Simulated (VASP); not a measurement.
# ZrIn (P4/mmm) in VASP: further runs, part 2 of 2

VASP 6.6.1. The steps go on from the part before.

## 3. Single point, r2SCAN

Contents of POSCAR:

```
ZrIn
1.0
    3.1445757980      0.0000000000      0.0000000000
    0.0000000000      3.1445757980      0.0000000000
    0.0000000000      0.0000000000      4.4396646061
Zr In
1 1
Direct
    0.0000000000      0.0000000000      0.0000000000
    0.5000000000      0.5000000000      0.5000000000
```

Contents of INCAR.step1:

```
SYSTEM = ZrIn
PREC = Accurate
ENCUT = 520
ISMEAR = 0
SIGMA = 0.1
LREAL = .FALSE.
LASPH = .TRUE.
NELM = 100
NBANDS = 20
GGA = PE
ALGO = Normal
EDIFF = 1E-4
LWAVE = .TRUE.
LCHARG = .FALSE.
```

Contents of INCAR.step2:

```
SYSTEM = ZrIn
PREC = Accurate
ENCUT = 520
EDIFF = 1E-7
ISMEAR = 0
SIGMA = 0.1
LREAL = .FALSE.
LASPH = .TRUE.
NELM = 100
ALGO = Normal
ISIF = 2
LWAVE = .FALSE.
LCHARG = .FALSE.
METAGGA = R2SCAN
LMIXTAU = .TRUE.
NBANDS = 20
ISTART = 1
```

Contents of KPOINTS:

```
Automatic mesh
0
G
  11 11 8
  0 0 0
```

Potentials or basis: VASP PAW PBE potentials, release 64 (Zr_sv, In_d).

On the command line:

```console
$ cat potpaw_PBE.64/Zr_sv/POTCAR potpaw_PBE.64/In_d/POTCAR > POTCAR
$ cp INCAR.step1 INCAR
$ mpirun -np 1 vasp_std > vasp.out
$ cp INCAR.step2 INCAR
$ mpirun -np 1 vasp_std > vasp.out
```

OUTCAR:

```text
SYSTEM = ZrIn
   PREC = Accurate
   ENCUT = 520
   EDIFF = 1E-7
   ISMEAR = 0
   LREAL = .FALSE.
   LASPH = .TRUE.
   NELM = 100
   ISIF = 2
   METAGGA = R2SCAN
   ISTART = 1

 ion  position               nearest neighbor table
   1  0.000  0.000  0.000-   2 3.14   2 3.14   2 3.14   2 3.14   2 3.14   2 3.14   2 3.14   2 3.14

   2  0.500  0.500  0.500-   1 3.14   1 3.14   1 3.14   1 3.14   1 3.14   1 3.14   1 3.14   1 3.14

  LATTYP: Found a simple tetragonal cell.
 ALAT       =     3.1445757980
 C/A-ratio  =     1.4118484945

  Lattice vectors:

 A1 = (   3.1445757980,   0.0000000000,   0.0000000000)
 A2 = (   0.0000000000,   3.1445757980,   0.0000000000)
 A3 = (   0.0000000000,   0.0000000000,   4.4396646061)

Analysis of symmetry for initial positions (statically):
=====================================================================
 Subroutine PRICEL returns:
 Original cell was already a primitive cell.

 Routine SETGRP: Setting up the symmetry group for a
 simple tetragonal supercell.

 Subroutine GETGRP returns: Found 16 space group operations
 (whereof 16 operations were pure point group operations)
 out of a pool of 16 trial point group operations.

The static configuration has the point symmetry D_4h.

Analysis of symmetry for dynamics (positions and initial velocities):
=====================================================================
 Subroutine PRICEL returns:
 Original cell was already a primitive cell.

 Routine SETGRP: Setting up the symmetry group for a
 simple tetragonal supercell.

 Subroutine GETGRP returns: Found 16 space group operations
 (whereof 16 operations were pure point group operations)
 out of a pool of 16 trial point group operations.

The dynamic configuration has the point symmetry D_4h.

 Subroutine INISYM returns: Found 16 space group operations
 (whereof 16 operations are pure point group operations),
 and found     1 'primitive' translations

----------------------------------------------------------------------------------------

                                     Primitive cell

  volume of cell :      43.9010

  direct lattice vectors                    reciprocal lattice vectors
     3.144575798  0.000000000  0.000000000     0.318007917  0.000000000  0.000000000
     0.000000000  3.144575798  0.000000000     0.000000000  0.318007917  0.000000000
     0.000000000  0.000000000  4.439664606     0.000000000  0.000000000  0.225242240

  length of vectors
     3.144575798  3.144575798  4.439664606     0.318007917  0.318007917  0.225242240

  position of ions in fractional coordinates (direct lattice)
     0.000000000  0.000000000  0.000000000
     0.500000000  0.500000000  0.500000000

  ion indices of the primitive-cell ions
   primitive index   ion index
                 1           1
                 2           2

----------------------------------------------------------------------------------------

 KPOINTS: Automatic mesh

Automatic generation of k-mesh.
 Grid dimensions read from file:
 generate k-points for:   11   11    8

 Generating k-lattice:

  Cartesian coordinates                     Fractional coordinates (reciprocal lattice)
     0.028909811  0.000000000  0.000000000     0.090909091  0.000000000  0.000000000
     0.000000000  0.028909811  0.000000000     0.000000000  0.090909091  0.000000000
     0.000000000  0.000000000  0.028155280     0.000000000  0.000000000  0.125000000

  Length of vectors
     0.028909811  0.028909811  0.028155280

  Shift w.r.t. Gamma in fractional coordinates (k-lattice)
     0.000000000  0.000000000  0.000000000

 Subroutine IBZKPT returns following result:
 ===========================================

 Found    105 irreducible k-points:

 Following reciprocal coordinates:
            Coordinates               Weight
  0.000000  0.000000  0.000000      1.000000
  0.090909  0.000000  0.000000      4.000000
  0.181818  0.000000  0.000000      4.000000
  0.272727  0.000000  0.000000      4.000000
  0.363636  0.000000  0.000000      4.000000
  0.454545  0.000000  0.000000      4.000000
[... 16 lines left out ...]
  0.090909  0.000000  0.125000      8.000000
  0.181818  0.000000  0.125000      8.000000
 [... further k-points ...]
   k-points           NKPTS =    105   k-points in BZ     NKDIM =    105   number of bands    NBANDS=     20
   number of dos      NEDOS =    301   number of ions     NIONS =      2
   total plane-waves  NPLWV =  20736
   dimension x,y,z NGX =    24 NGY =   24 NGZ =   36
   dimension x,y,z NGXF=    48 NGYF=   48 NGZF=   72
   ions per type =               1   1
   NGX,Y,Z   is equivalent  to a cutoff of  12.69, 12.69, 13.48 a.u.
   NGXF,Y,Z  is equivalent  to a cutoff of  25.38, 25.38, 26.96 a.u.
 SYSTEM =  ZrIn
   PREC   = accura    normal or accurate (medium, high low for compatibility)
   ISTART =      1    job   : 0-new  1-cont  2-samecut
   ICHARG =      0    charge: 1-file 2-atom 10-const
   ISPIN  =      1    spin polarized calculation?
   LNONCOLLINEAR =      F non collinear calculations
   LSORBIT =      F    spin-orbit coupling
   LASPH  =      T    aspherical Exc in radial PAW
   ENCUT  =  520.0 eV  38.22 Ry    6.18 a.u.   5.85  5.85  8.25*2*pi/ulx,y,z
   NELM   =    100;   NELMIN=  2; NELMDL=  0     # of ELM steps
   EDIFF  = 0.1E-06   stopping-criterion for ELM
   LREAL  =      F    real-space projection
   EDIFFG = 0.1E-05   stopping-criterion for IOM
   NSW    =      0    number of steps for IOM
   IBRION =     -1    ionic relax: 0-MD 1-quasi-New 2-CG
   NFREE  =      0    steps in history (QN), initial steepest desc. (CG)
   ISIF   =      2    stress and relaxation
   ISYM   =      2    0-nonsym 1-usesym 2-fastsym
   POTIM  = 0.5000    time-step for ionic-motion
   TEBEG  =    0.0;   TEEND  =   0.0 temperature during run
   PSTRESS=    0.0 pullay stress
   NELECT =      25.0000    total number of electrons
   NUPDOWN=      -1.0000    fix difference up-down
   EMIN   =  10.00;   EMAX   =-10.00  energy-range for DOS
   EFERMI =   0.00;   METHOD = LEGACY
   ISMEAR =     0;   SIGMA  =   0.10  broadening in eV -4-tet -1-fermi 0-gaus
   EFERMI_NEDOS =   21; number of points for ismear=-14 and -15
   IALGO  =     38    algorithm
   IMIX   =      4    mixing-type and parameters
     AMIX     =   0.40;   BMIX     =  1.00
     AMIX_MAG =   1.60;   BMIX_MAG =  1.00
  volume/ion in A,a.u.               =      21.95       148.13
  Fermi-wavevector in a.u.,A,eV,Ry     =   1.356949  2.564261 25.052537  1.841310
  Thomas-Fermi vector in A             =   2.483909
   LORBIT       =      0    0 simple, 1 ext, 2 COOP (PROOUT), +10 PAW based schemes
   METAGGA = R2SCAN    functional components
   LHFCALC =     F    Hartree Fock is set to
   AEXX    =    0.0000 exact exchange contribution
   IVDW    =     0    specifies the selected vdW correction
   LEPSILON=     F    determine dielectric tensor
   LRPA    =     F    only Hartree local field effects (RPA)
 non-spin polarized calculation
 Gauss-broadening in eV      SIGMA  =   0.10
  energy-cutoff  :      520.00
  volume of cell :       43.90
 maximum number of plane-waves:      1204
 NGX is ok and might be reduce to    24
   NGX = 11   NGY = 11   NGZ = 17

 number of electron      25.0000007 magnetization

 Free energy of the ion-electron system (eV)
  ---------------------------------------------------
  ext. energy  EPLUGINS =         0.00000000
  ---------------------------------------------------
  free energy    TOTEN  =       -46.20570081 eV

  energy without entropy =      -46.20107970  energy(sigma->0) =      -46.20339026

 E-fermi :   9.5724     XC(G=0): -12.1996

 val. band max:        9.5515021344   @ k =   0.3636   0.1818   0.1250
 cond. band min:       9.5738616896   @ k =   0.2727   0.2727   0.2500
 fundamental gap:      0.0223595552
 Fermi energy:         9.5723568278

 k-point     1 :       0.0000    0.0000    0.0000
  band No.  band energies     occupation
      1     -41.0860      2.00000
      2     -18.6048      2.00000
      3     -18.0364      2.00000
      4     -18.0364      2.00000
      5      -5.6905      2.00000
      6      -5.4172      2.00000
[... 12 lines left out ...]
     19      16.8087      0.00000
     20      21.3560      0.00000
[... 507 lines left out ...]
 k-point    24 :       0.1818    0.0000    0.1250
  band No.  band energies     occupation
      1     -41.0670      2.00000
      2     -18.5874      2.00000
      3     -18.2384      2.00000
      4     -18.0199      2.00000
      5      -5.6021      2.00000
      6      -5.3341      2.00000
[... 12 lines left out ...]
     19      17.9401      0.00000
     20      20.7852      0.00000

 [... further k-points ...]

------------------------ aborting loop because EDIFF is reached ----------------------------------------

  FORCE on cell =-STRESS in cart. coord.  units (eV):
  Direction    XX          YY          ZZ          XY          YZ          ZX
  --------------------------------------------------------------------------------------
  -------------------------------------------------------------------------------------
  Total       -0.0166584     -0.0166584      0.0448206      0.0000000      0.0000000      0.0000000
  in kB       -0.6079533     -0.6079533      1.6357388      0.0000000      0.0000000      0.0000000
  external PRESSURE =       0.1399441 kB  Pullay stress =       0.0000000 kB

 VOLUME and BASIS-vectors are now :
 -----------------------------------------------------------------------------
  energy-cutoff  :      520.00
  volume of cell :       43.90
      direct lattice vectors                 reciprocal lattice vectors
     3.144575798  0.000000000  0.000000000     0.318007917  0.000000000  0.000000000
     0.000000000  3.144575798  0.000000000     0.000000000  0.318007917  0.000000000
     0.000000000  0.000000000  4.439664606     0.000000000  0.000000000  0.225242240

 POSITION                                       TOTAL-FORCE (eV/Angst)
 -----------------------------------------------------------------------------------
      0.00000      0.00000      0.00000         0.000000      0.000000      0.000000
      1.57229      1.57229      2.21983         0.000000      0.000000      0.000000
 -----------------------------------------------------------------------------------
    total drift:                                0.000000      0.000000     -0.000000

  FREE ENERGIE OF THE ION-ELECTRON SYSTEM (eV)
  ---------------------------------------------------
  free  energy   TOTEN  =       -46.2057008117 eV

  energy  without entropy=      -46.2010797020  energy(sigma->0) =      -46.20339026
```

OUTCAR.step1:

```text
SYSTEM = ZrIn
   PREC = Accurate
   ENCUT = 520
   ISMEAR = 0
   LREAL = .FALSE.
   LASPH = .TRUE.
[... 776 lines left out ...]
      0.00000      0.00000      0.00000         0.000000      0.000000      0.000000
      1.57229      1.57229      2.21983         0.000000      0.000000      0.000000
 -----------------------------------------------------------------------------------
    total drift:                                0.000000      0.000000     -0.000000

  FREE ENERGIE OF THE ION-ELECTRON SYSTEM (eV)
  ---------------------------------------------------
  free  energy   TOTEN  =       -11.7324160598 eV

  energy  without entropy=      -11.7276254229  energy(sigma->0) =      -11.73002074
```

OSZICAR.step1:

```text
N       E                     dE             d eps       ncg     rms          rms(c)
DAV:   1     0.242518800795E+03    0.24252E+03   -0.12772E+04  4224   0.158E+03
DAV:   2     0.535290763189E+01   -0.23717E+03   -0.22990E+03  4312   0.414E+02
DAV:   3    -0.113020947473E+02   -0.16655E+02   -0.16283E+02  5160   0.112E+02
DAV:   4    -0.122473335775E+02   -0.94524E+00   -0.93747E+00  7000   0.202E+01
DAV:   5    -0.122631509068E+02   -0.15817E-01   -0.15811E-01  5020   0.237E+00    0.110E+01
DAV:   6    -0.118013726175E+02    0.46178E+00   -0.69807E-01  4876   0.769E+00    0.427E+00
DAV:   7    -0.117334565237E+02    0.67916E-01   -0.24455E-01  6100   0.469E+00    0.984E-01
DAV:   8    -0.117322643332E+02    0.11922E-02   -0.16816E-02  5576   0.916E-01    0.382E-01
DAV:   9    -0.117323881135E+02   -0.12378E-03   -0.15152E-03  5916   0.392E-01    0.106E-01
DAV:  10    -0.117324160598E+02   -0.27946E-04   -0.16136E-04  3676   0.108E-01
   1 F= -.11732416E+02 E0= -.11730021E+02  d E =-.479064E-02
```

Run time: 1.7 min. Hardware: 1 thread of Intel Xeon 6975P-C (Granite Rapids), shared host; peak memory 0.23 GiB.

What came out:

| Item | Value |
| --- | --- |
| Free energy | -46.2057 eV |
| Pressure | 0.0 GPa |
| Band gap on the k mesh | zero (an odd number of electrons rules out a gap without spin polarisation) |

Caveat: the PAW data sets were made with another functional, which shifts forces and pressure a little; spin-orbit coupling is left out, which moves the levels of the heavy elements.
